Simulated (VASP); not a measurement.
# How U changes AlNi3, part 2 of 3

Wanted: how far the results for AlNi3 hang on the Hubbard correction. The start is a computed cell from the Materials Project.

VASP 6.6.1, plane waves and PAW; the level of theory is named at each step.

Still holding for the runs below: The magnetic state follows from one typed start and may not be the lowest. The k-mesh is coarse for a metal.

So far. Step 3 (Series over U, start order AFM, U 0): Energy at zero smearing: -24.30408 eV. Step 3 (Series over U, start order AFM, U 0): The run ends at a pressure of -1.26 GPa.

## (4) Series over U, start order fm, U 3

This step: PBEsol, DFT+U (Ni d 3 eV), spin-polarised from a ferromagnetic start; plane waves and PAW (Ni, Al) (VASP 6.6.1).

INCAR

```
SYSTEM = AlNi3
PREC = Accurate
ENCUT = 350
EDIFF = 1E-06
NELM = 150
ISMEAR = 0
SIGMA = 0.1
LREAL = .FALSE.
ALGO = Normal
GGA = PS
NBANDS = 28
ISPIN = 2
MAGMOM = 1 1 1 0
LDAU = .TRUE.
LDAUTYPE = 2
LDAUL = 2 -1
LDAUU = 3 0
LDAUJ = 0 0
LDAUPRINT = 1
LASPH = .TRUE.
LMAXMIX = 4
LORBIT = 11
LWAVE = .FALSE.
LCHARG = .FALSE.
AMIX = 0.2
BMIX = 1E-04
AMIX_MAG = 0.8
BMIX_MAG = 1E-04
NEDOS = 1200
```

POSCAR

```
AlNi3
1.0
    3.5230547267      0.0000000000      0.0000000000
    0.0000000000      3.5230547267      0.0000000000
    0.0000000000      0.0000000000      3.5230547267
Ni Al
3 1
Direct
    0.5000000000      0.5000000000      0.0000000000
    0.5000000000      0.0000000000      0.5000000000
    0.0000000000      0.5000000000      0.5000000000
    0.0000000000      0.0000000000      0.0000000000
```

KPOINTS

```
Automatic mesh
0
Gamma
5 5 5
0 0 0
```

The projector-augmented-wave data sets are Ni and Al (PBE family, release 64).

Started as:

```bash
mpirun -np 1 vasp_std
```

The log of the run:

```text
[... set-up lines as in an earlier step ...]
 entering main loop
       N       E                     dE             d eps       ncg     rms          rms(c)
DAV:   1     0.164371666399E+03    0.16437E+03   -0.10804E+04  1160   0.114E+03
DAV:   2    -0.110285719022E+02   -0.17540E+03   -0.16213E+03  1128   0.248E+02
DAV:   3    -0.214136203815E+02   -0.10385E+02   -0.98534E+01  1272   0.773E+01
DAV:   4    -0.215775133188E+02   -0.16389E+00   -0.16375E+00  1280   0.936E+00
[...]
DAV:  14    -0.186553036708E+02   -0.20889E-04   -0.17565E-05  1424   0.572E-02    0.116E-02
DAV:  15    -0.186553065404E+02   -0.28695E-05   -0.52432E-06  1072   0.224E-02    0.698E-03
DAV:  16    -0.186553073477E+02   -0.80733E-06   -0.11386E-06   852   0.147E-02
   1 F= -.18655307E+02 E0= -.18649601E+02  d E =-.114123E-01  mag=     0.8268
```

Wall time 29 s (1 MPI rank of AMD EPYC 7R43, shared host); peak memory 0.12 GiB.

Parts of OUTCAR (step 4):

```text
  Total       -2.0349796     -2.0349796     -2.0349796      0.0000000      0.0000000     -0.0000000
  in kB      -74.5611272    -74.5611272    -74.5611272      0.0000000      0.0000000     -0.0000000
  external PRESSURE =     -74.5611272 kB  Pullay stress =       0.0000000 kB

  FREE ENERGIE OF THE ION-ELECTRON SYSTEM (eV)
  ---------------------------------------------------
  free  energy   TOTEN  =       -18.6553073477 eV

  energy  without entropy=      -18.6438950038  energy(sigma->0) =      -18.64960118

 magnetization (x)
# of ion       s       p       d       tot
------------------------------------------
    1       -0.009  -0.021   0.337   0.307
    2       -0.009  -0.021   0.337   0.307
    3       -0.009  -0.021   0.337   0.307
    4       -0.004  -0.011   0.000  -0.015
--------------------------------------------------
tot         -0.030  -0.074   1.010   0.906

[... 3 parts as in an earlier step ...]

[... 1 further part left out ...]
[key lines of the parts left out:]
E-fermi :   9.4989
```

A U on the itinerant d states of such a compound is hard to justify; it moves the bands at the Fermi level.

Energy at zero smearing: -18.64960 eV.

## (5) Series over U, start order AFM, U 3

This step: PBEsol, DFT+U (Ni d 3 eV), spin-polarised from a ferrimagnetic start; plane waves and PAW (Ni, Al) (VASP 6.6.1).

Edit INCAR of step 4 so:

```diff
@@ -12,3 +12,3 @@
 ISPIN = 2
-MAGMOM = 1 1 1 0
+MAGMOM = 1 -1 1 0
 LDAU = .TRUE.
```

POSCAR is that of step 4.

KPOINTS is that of step 4.

Started as:

```bash
mpirun -np 1 vasp_std
```

The log of the run:

```text
[... set-up lines as in an earlier step ...]
 entering main loop
       N       E                     dE             d eps       ncg     rms          rms(c)
DAV:   1     0.165384972452E+03    0.16538E+03   -0.10765E+04  2064   0.115E+03
DAV:   2    -0.113428242341E+02   -0.17673E+03   -0.16337E+03  2032   0.248E+02
DAV:   3    -0.213372783323E+02   -0.99945E+01   -0.95738E+01  2204   0.765E+01
DAV:   4    -0.214959111419E+02   -0.15863E+00   -0.15847E+00  2272   0.929E+00
[...]
DAV:  16    -0.186553057623E+02   -0.57714E-05   -0.98207E-06  2400   0.512E-02    0.823E-03
DAV:  17    -0.186553075079E+02   -0.17456E-05   -0.32741E-06  1740   0.231E-02    0.428E-03
DAV:  18    -0.186553075490E+02   -0.41079E-07   -0.82834E-07  1160   0.102E-02
   1 F= -.18655308E+02 E0= -.18649602E+02  d E =-.114112E-01  mag=     0.8269
```

Elapsed: 46 s, on 1 MPI rank; peak memory 0.12 GiB.

OUTCAR, selected parts (step 5):

```text
  Total       -2.0336158     -2.0330443     -2.0336158      0.0000000      0.0000000     -0.0000000
  in kB      -74.5111603    -74.4902210    -74.5111603      0.0000000      0.0000000     -0.0000000
  external PRESSURE =     -74.5041805 kB  Pullay stress =       0.0000000 kB

  FREE ENERGIE OF THE ION-ELECTRON SYSTEM (eV)
  ---------------------------------------------------
  free  energy   TOTEN  =       -18.6553075490 eV

  energy  without entropy=      -18.6438963921  energy(sigma->0) =      -18.64960197

[... 4 parts as in an earlier step ...]

[... 1 further part left out ...]
[key lines of the parts left out:]
E-fermi :   9.4989
```

The density of states has structure finer than the step of the table below, so its rows give means over 1 eV, whole bins alone (the curve runs from -11.5 to 7.96 eV). Peaks (eV: height): total up -3.2: 5.72, -2.7: 7.27, -1.8: 7.34, -1.4: 6.61; total down -2.6: 4.66, -2.2: 5.85, -1.5: 7.28, -1.1: 7.27; Ni s up -7.6: 0.288, -4.9: 0.320, -4.6: 0.265, 4.4: 0.342; Ni s down -4.7: 0.358, -4.4: 0.321, 4.7: 0.314, 6.6: 0.330; Ni p up -2.7: 0.367, 2.2: 0.449, 5.1: 0.482, 7.7: 0.652.

Means over bins of 0.082 eV. The density of states by energy, zero at the Fermi level; means over each step; 7 of 12 lines; values in states/eV/cell:

| energy (eV) | total up | total down | Ni s up | Ni s down | Ni p up | Ni p down | Ni d up |
| --- | --- | --- | --- | --- | --- | --- | --- |
| -10 | 0.0177 | 0.0293 | 0.00796 | 0.0131 | 2.3e-4 | 5.3e-4 | 1.6e-4 |
| -9 | 0.163 | 0.167 | 0.0669 | 0.0679 | 0.00737 | 0.00828 | 0.00244 |
| -8 | 0.262 | 0.258 | 0.0837 | 0.0807 | 0.0268 | 0.0274 | 0.00964 |
| -7 | 0.259 | 0.262 | 0.0661 | 0.0647 | 0.0326 | 0.0341 | 0.0206 |
| -6 | 0.496 | 0.474 | 0.0910 | 0.0874 | 0.0555 | 0.0548 | 0.117 |
| -5 | 1.03 | 0.779 | 0.184 | 0.154 | 0.0823 | 0.0736 | 0.449 |
| -4 | 2.62 | 1.61 | 0.107 | 0.136 | 0.0933 | 0.0888 | 2.04 |
| -3 | 4.08 | 3.23 | 0.0421 | 0.0614 | 0.198 | 0.150 | 3.42 |
| -2 | 4.02 | 4.05 | 0.0274 | 0.0314 | 0.0938 | 0.151 | 3.69 |
| -1 | 3.74 | 4.33 | 0.0498 | 0.0436 | 0.115 | 0.136 | 3.40 |
| 0 | 0.521 | 1.81 | 0.0216 | 0.0263 | 0.0922 | 0.132 | 0.293 |
| 1 | 0.635 | 0.552 | 0.0386 | 0.0208 | 0.113 | 0.0606 | 0.316 |
| 2 | 0.729 | 0.815 | 0.0397 | 0.0385 | 0.167 | 0.145 | 0.274 |
| 3 | 0.153 | 0.366 | 0.00231 | 0.00992 | 0.0501 | 0.0955 | 0.0384 |
| 4 | 0.517 | 0.266 | 0.0712 | 0.0153 | 0.0885 | 0.0548 | 0.170 |
| 5 | 0.732 | 0.933 | 0.0958 | 0.130 | 0.146 | 0.153 | 0.207 |
| 6 | 0.402 | 0.194 | 0.0692 | 0.0413 | 0.0750 | 0.0343 | 0.114 |
| 7 | 0.507 | 0.757 | 0.0362 | 0.0769 | 0.102 | 0.145 | 0.153 |

Energy at zero smearing: -18.64960 eV.

## (6) Series over U, start order fm, U 5

This step: PBEsol, DFT+U (Ni d 5 eV), spin-polarised from a ferromagnetic start; plane waves and PAW (Ni, Al) (VASP 6.6.1).

Edit INCAR of step 5 so:

```diff
@@ -12,3 +12,3 @@
 ISPIN = 2
-MAGMOM = 1 -1 1 0
+MAGMOM = 1 1 1 0
 LDAU = .TRUE.
@@ -16,3 +16,3 @@
 LDAUL = 2 -1
-LDAUU = 3 0
+LDAUU = 5 0
 LDAUJ = 0 0
```

POSCAR is that of step 5.

KPOINTS is that of step 5.

Started as:

```bash
mpirun -np 1 vasp_std
```

The log of the run:

```text
[... set-up lines as in an earlier step ...]
 entering main loop
       N       E                     dE             d eps       ncg     rms          rms(c)
DAV:   1     0.168746874934E+03    0.16875E+03   -0.10895E+04  1160   0.115E+03
DAV:   2    -0.578669911303E+01   -0.17453E+03   -0.16162E+03  1132   0.247E+02
DAV:   3    -0.169875907395E+02   -0.11201E+02   -0.10666E+02  1296   0.806E+01
DAV:   4    -0.171594796968E+02   -0.17189E+00   -0.17174E+00  1236   0.968E+00
[...]
DAV:  15    -0.151806145157E+02   -0.11435E-04   -0.16553E-05  1336   0.445E-02    0.860E-03
DAV:  16    -0.151806164356E+02   -0.19198E-05   -0.43324E-06  1080   0.234E-02    0.455E-03
DAV:  17    -0.151806171812E+02   -0.74566E-06   -0.69353E-07   656   0.973E-03
   1 F= -.15180617E+02 E0= -.15176570E+02  d E =-.809452E-02  mag=     0.8061
```

Run time: 29 s. Hardware: 1 MPI rank; peak memory 0.11 GiB.

From OUTCAR (step 6):

```text
  Total       -3.3077218     -3.3077218     -3.3077218     -0.0000000      0.0000000     -0.0000000
  in kB     -121.1940738   -121.1940738   -121.1940738     -0.0000000      0.0000000     -0.0000000
  external PRESSURE =    -121.1940738 kB  Pullay stress =       0.0000000 kB

  FREE ENERGIE OF THE ION-ELECTRON SYSTEM (eV)
  ---------------------------------------------------
  free  energy   TOTEN  =       -15.1806171812 eV

  energy  without entropy=      -15.1725226649  energy(sigma->0) =      -15.17656992

 magnetization (x)
# of ion       s       p       d       tot
------------------------------------------
    1       -0.012  -0.028   0.350   0.310
    2       -0.012  -0.028   0.350   0.310
    3       -0.012  -0.028   0.350   0.310
    4       -0.004  -0.013   0.000  -0.017
--------------------------------------------------
tot         -0.041  -0.096   1.049   0.913

[... 3 parts as in an earlier step ...]

[... 1 further part left out ...]
[key lines of the parts left out:]
E-fermi :   9.3548
```

Energy at zero smearing: -15.17657 eV.

The run ends at a pressure of -12.12 GPa.

## (7) Series over U, start order AFM, U 5

This step: PBEsol, DFT+U (Ni d 5 eV), spin-polarised from a ferrimagnetic start; plane waves and PAW (Ni, Al) (VASP 6.6.1).

Edit INCAR of step 6 so:

```diff
@@ -12,3 +12,3 @@
 ISPIN = 2
-MAGMOM = 1 1 1 0
+MAGMOM = 1 -1 1 0
 LDAU = .TRUE.
```

POSCAR is that of step 6.

KPOINTS is that of step 6.

Started as:

```bash
mpirun -np 1 vasp_std
```

The log of the run:

```text
[... set-up lines as in an earlier step ...]
 entering main loop
       N       E                     dE             d eps       ncg     rms          rms(c)
DAV:   1     0.169661555988E+03    0.16966E+03   -0.10860E+04  2072   0.116E+03
DAV:   2    -0.598630686804E+01   -0.17565E+03   -0.16248E+03  2032   0.247E+02
DAV:   3    -0.168810009955E+02   -0.10895E+02   -0.10431E+02  2216   0.802E+01
DAV:   4    -0.170486468009E+02   -0.16765E+00   -0.16749E+00  2256   0.966E+00
[...]
DAV:  20    -0.151806140706E+02   -0.43912E-05   -0.67744E-06  1840   0.387E-02    0.585E-03
DAV:  21    -0.151806168865E+02   -0.28159E-05   -0.87021E-06  2176   0.489E-02    0.451E-03
DAV:  22    -0.151806177963E+02   -0.90979E-06   -0.29089E-06  1492   0.190E-02
   1 F= -.15180618E+02 E0= -.15176569E+02  d E =-.809706E-02  mag=     0.8062
```

Wall time 50 s (1 MPI rank); peak memory 0.12 GiB.

Parts of OUTCAR (step 7):

```text
  Total       -3.3040862     -3.3023423     -3.3040862     -0.0000000     -0.0000000      0.0000000
  in kB     -121.0608690   -120.9969730   -121.0608690     -0.0000000     -0.0000000      0.0000000
  external PRESSURE =    -121.0395704 kB  Pullay stress =       0.0000000 kB

  FREE ENERGIE OF THE ION-ELECTRON SYSTEM (eV)
  ---------------------------------------------------
  free  energy   TOTEN  =       -15.1806177963 eV

  energy  without entropy=      -15.1725207398  energy(sigma->0) =      -15.17656927

 magnetization (x)
# of ion       s       p       d       tot
------------------------------------------
    1       -0.012  -0.028   0.350   0.310
    2       -0.012  -0.028   0.350   0.310
    3       -0.012  -0.028   0.350   0.310
    4       -0.004  -0.013   0.000  -0.017
--------------------------------------------------
tot         -0.041  -0.096   1.050   0.913

[... 3 parts as in an earlier step ...]

[... 1 further part left out ...]
[key lines of the parts left out:]
E-fermi :   9.3550
```

Energy at zero smearing: -15.17657 eV.

The run ends at a pressure of -12.10 GPa.

## (8) Series over U, start order fm, U 6

This step: PBEsol, DFT+U (Ni d 6 eV), spin-polarised from a ferromagnetic start; plane waves and PAW (Ni, Al) (VASP 6.6.1).

Edit INCAR of step 7 so:

```diff
@@ -12,8 +12,8 @@
 ISPIN = 2
-MAGMOM = 1 -1 1 0
+MAGMOM = 1 1 1 0
 LDAU = .TRUE.
-LDAUTYPE = 2
+LDAUTYPE = 1
 LDAUL = 2 -1
-LDAUU = 5 0
-LDAUJ = 0 0
+LDAUU = 6 0
+LDAUJ = 0.9 0
 LDAUPRINT = 1
```

POSCAR is that of step 7.

KPOINTS is that of step 7.

Started as:

```bash
mpirun -np 1 vasp_std
```

The log of the run:

```text
[... set-up lines as in an earlier step ...]
 entering main loop
       N       E                     dE             d eps       ncg     rms          rms(c)
DAV:   1     0.168960672403E+03    0.16896E+03   -0.10899E+04  1160   0.115E+03
DAV:   2    -0.553074908608E+01   -0.17449E+03   -0.16159E+03  1132   0.247E+02
DAV:   3    -0.167761085945E+02   -0.11245E+02   -0.10711E+02  1296   0.808E+01
DAV:   4    -0.169485678657E+02   -0.17246E+00   -0.17231E+00  1232   0.970E+00
[...]
DAV:  16    -0.150424031594E+02   -0.42880E-05   -0.59301E-06  1216   0.263E-02    0.617E-03
DAV:  17    -0.150424050057E+02   -0.18463E-05   -0.10461E-06   828   0.184E-02    0.363E-03
DAV:  18    -0.150424054873E+02   -0.48162E-06   -0.13000E-06   704   0.116E-02
   1 F= -.15042405E+02 E0= -.15037835E+02  d E =-.914014E-02  mag=     0.8304
```

Run time: 26 s. Hardware: 1 MPI rank; peak memory 0.12 GiB.

OUTCAR, selected parts (step 8):

```text
  Total       -3.3007772     -3.3007772     -3.3007772     -0.0000000     -0.0000000      0.0000000
  in kB     -120.9396254   -120.9396254   -120.9396254     -0.0000000     -0.0000000      0.0000000
  external PRESSURE =    -120.9396254 kB  Pullay stress =       0.0000000 kB

  FREE ENERGIE OF THE ION-ELECTRON SYSTEM (eV)
  ---------------------------------------------------
  free  energy   TOTEN  =       -15.0424054873 eV

  energy  without entropy=      -15.0332653458  energy(sigma->0) =      -15.03783542

 magnetization (x)
# of ion       s       p       d       tot
------------------------------------------
    1       -0.014  -0.035   0.373   0.324
    2       -0.014  -0.035   0.373   0.324
    3       -0.014  -0.035   0.373   0.324
    4       -0.005  -0.014   0.000  -0.019
--------------------------------------------------
tot         -0.048  -0.119   1.120   0.954

[... 3 parts as in an earlier step ...]

[... 1 further part left out ...]
[key lines of the parts left out:]
E-fermi :   9.3945
```

Energy at zero smearing: -15.03784 eV.

The run ends at a pressure of -12.09 GPa.

## (9) Series over U, start order AFM, U 6

This step: PBEsol, DFT+U (Ni d 6 eV), spin-polarised from a ferrimagnetic start; plane waves and PAW (Ni, Al) (VASP 6.6.1).

Edit INCAR of step 8 so:

```diff
@@ -12,3 +12,3 @@
 ISPIN = 2
-MAGMOM = 1 1 1 0
+MAGMOM = 1 -1 1 0
 LDAU = .TRUE.
```

POSCAR is that of step 8.

KPOINTS is that of step 8.

Started as:

```bash
mpirun -np 1 vasp_std
```

The log of the run:

```text
[... set-up lines as in an earlier step ...]
 entering main loop
       N       E                     dE             d eps       ncg     rms          rms(c)
DAV:   1     0.169881033595E+03    0.16988E+03   -0.10865E+04  2072   0.116E+03
DAV:   2    -0.572175688173E+01   -0.17560E+03   -0.16244E+03  2032   0.247E+02
DAV:   3    -0.166684202628E+02   -0.10947E+02   -0.10480E+02  2216   0.804E+01
DAV:   4    -0.168366571319E+02   -0.16824E+00   -0.16808E+00  2256   0.968E+00
[...]
DAV:  19    -0.150424020015E+02   -0.32565E-05   -0.61895E-06  2188   0.379E-02    0.629E-03
DAV:  20    -0.150424038094E+02   -0.18079E-05   -0.32513E-06  1532   0.309E-02    0.447E-03
DAV:  21    -0.150424046995E+02   -0.89015E-06   -0.15739E-06  1332   0.175E-02
   1 F= -.15042405E+02 E0= -.15037823E+02  d E =-.916326E-02  mag=     0.8306
```

The job ended after 47 s (1 MPI rank; peak memory 0.12 GiB).

OUTCAR, selected parts (step 9):

```text
  Total       -3.3062379     -3.3076773     -3.3062379      0.0000000      0.0000000      0.0000000
  in kB     -121.1397047   -121.1924435   -121.1397047      0.0000000      0.0000000      0.0000000
  external PRESSURE =    -121.1572843 kB  Pullay stress =       0.0000000 kB

  FREE ENERGIE OF THE ION-ELECTRON SYSTEM (eV)
  ---------------------------------------------------
  free  energy   TOTEN  =       -15.0424046995 eV

  energy  without entropy=      -15.0332414371  energy(sigma->0) =      -15.03782307

 magnetization (x)
# of ion       s       p       d       tot
------------------------------------------
    1       -0.015  -0.035   0.373   0.324
    2       -0.014  -0.035   0.374   0.325
    3       -0.015  -0.035   0.373   0.324
    4       -0.005  -0.014   0.000  -0.019
--------------------------------------------------
tot         -0.048  -0.119   1.121   0.954

[... 3 parts as in an earlier step ...]

[... 1 further part left out ...]
[key lines of the parts left out:]
E-fermi :   9.3948
```

Energy at zero smearing: -15.03782 eV.

The run ends at a pressure of -12.12 GPa.

## (10) Series over U, start order fm, U 8

This step: PBEsol, DFT+U (Ni d 8 eV), spin-polarised from a ferromagnetic start; plane waves and PAW (Ni, Al) (VASP 6.6.1).

Edit INCAR of step 9 so:

```diff
@@ -12,8 +12,8 @@
 ISPIN = 2
-MAGMOM = 1 -1 1 0
+MAGMOM = 1 1 1 0
 LDAU = .TRUE.
-LDAUTYPE = 1
+LDAUTYPE = 2
 LDAUL = 2 -1
-LDAUU = 6 0
-LDAUJ = 0.9 0
+LDAUU = 8 0
+LDAUJ = 0 0
 LDAUPRINT = 1
```

POSCAR is that of step 9.

KPOINTS is that of step 9.

Started as:

```bash
mpirun -np 1 vasp_std
```

The log of the run:

```text
[... set-up lines as in an earlier step ...]
 entering main loop
       N       E                     dE             d eps       ncg     rms          rms(c)
DAV:   1     0.174947669572E+03    0.17495E+03   -0.11033E+04  1160   0.116E+03
DAV:   2     0.167934316642E+01   -0.17327E+03   -0.16092E+03  1132   0.245E+02
DAV:   3    -0.110476751494E+02   -0.12727E+02   -0.12188E+02  1264   0.863E+01
DAV:   4    -0.112396993241E+02   -0.19202E+00   -0.19186E+00  1232   0.105E+01
[...]
DAV:  47    -0.105196288550E+02   -0.31953E-05   -0.15412E-06   792   0.137E-02    0.150E-02
DAV:  48    -0.105196332928E+02   -0.44378E-05   -0.22934E-06  1068   0.297E-02    0.586E-03
DAV:  49    -0.105196329085E+02    0.38426E-06   -0.11805E-06   672   0.152E-02
   1 F= -.10519633E+02 E0= -.10515675E+02  d E =-.791527E-02  mag=     1.5297
```

Run time: 69 s. Hardware: 1 MPI rank; peak memory 0.12 GiB.

From OUTCAR (step 10):

```text
  Total       -3.9393157     -3.9393157     -3.9393157      0.0000000      0.0000000      0.0000000
  in kB     -144.3355139   -144.3355139   -144.3355139      0.0000000      0.0000000      0.0000000
  external PRESSURE =    -144.3355139 kB  Pullay stress =       0.0000000 kB

  FREE ENERGIE OF THE ION-ELECTRON SYSTEM (eV)
  ---------------------------------------------------
  free  energy   TOTEN  =       -10.5196329085 eV

  energy  without entropy=      -10.5117176399  energy(sigma->0) =      -10.51567527

 magnetization (x)
# of ion       s       p       d       tot
------------------------------------------
    1       -0.018  -0.051   0.655   0.585
    2       -0.018  -0.051   0.655   0.585
    3       -0.018  -0.051   0.655   0.585
    4       -0.008  -0.014   0.000  -0.022
--------------------------------------------------
tot         -0.063  -0.168   1.964   1.733

[... 3 parts as in an earlier step ...]

[... 1 further part left out ...]
[key lines of the parts left out:]
E-fermi :   9.2287
```

A U on the itinerant d states of such a compound is hard to justify; it moves the bands at the Fermi level and favours large moments.

Spin moment in the PAW sphere by atom:

| atom | spin moment in the PAW sphere (μB) |
| --- | --- |
| Ni1 | 0.585 |
| Ni2 | 0.585 |
| Ni3 | 0.585 |
| Al4 | -0.022 |

Energy at zero smearing: -10.51568 eV.

[end of part 2 of 3]

[Lines on the potential files, build, host, timing and source positions are cut from VASP's logs without a mark.]

[Logs are printed without paths, hosts, clocks, repeated set-up lines and the standing remarks that a program may print on its own settings, such as how far it seeks lower states.]

[Hosts, paths, dates, database ids (printed as entryN), source tags and the programs' standing remarks are cut or masked in the printed files.]

[In band tables of VASP the shares of atoms and orbitals are scaled to a sum of 1 inside the atoms' spheres.]

[Runs that stopped without an error message from VASP are left out.]
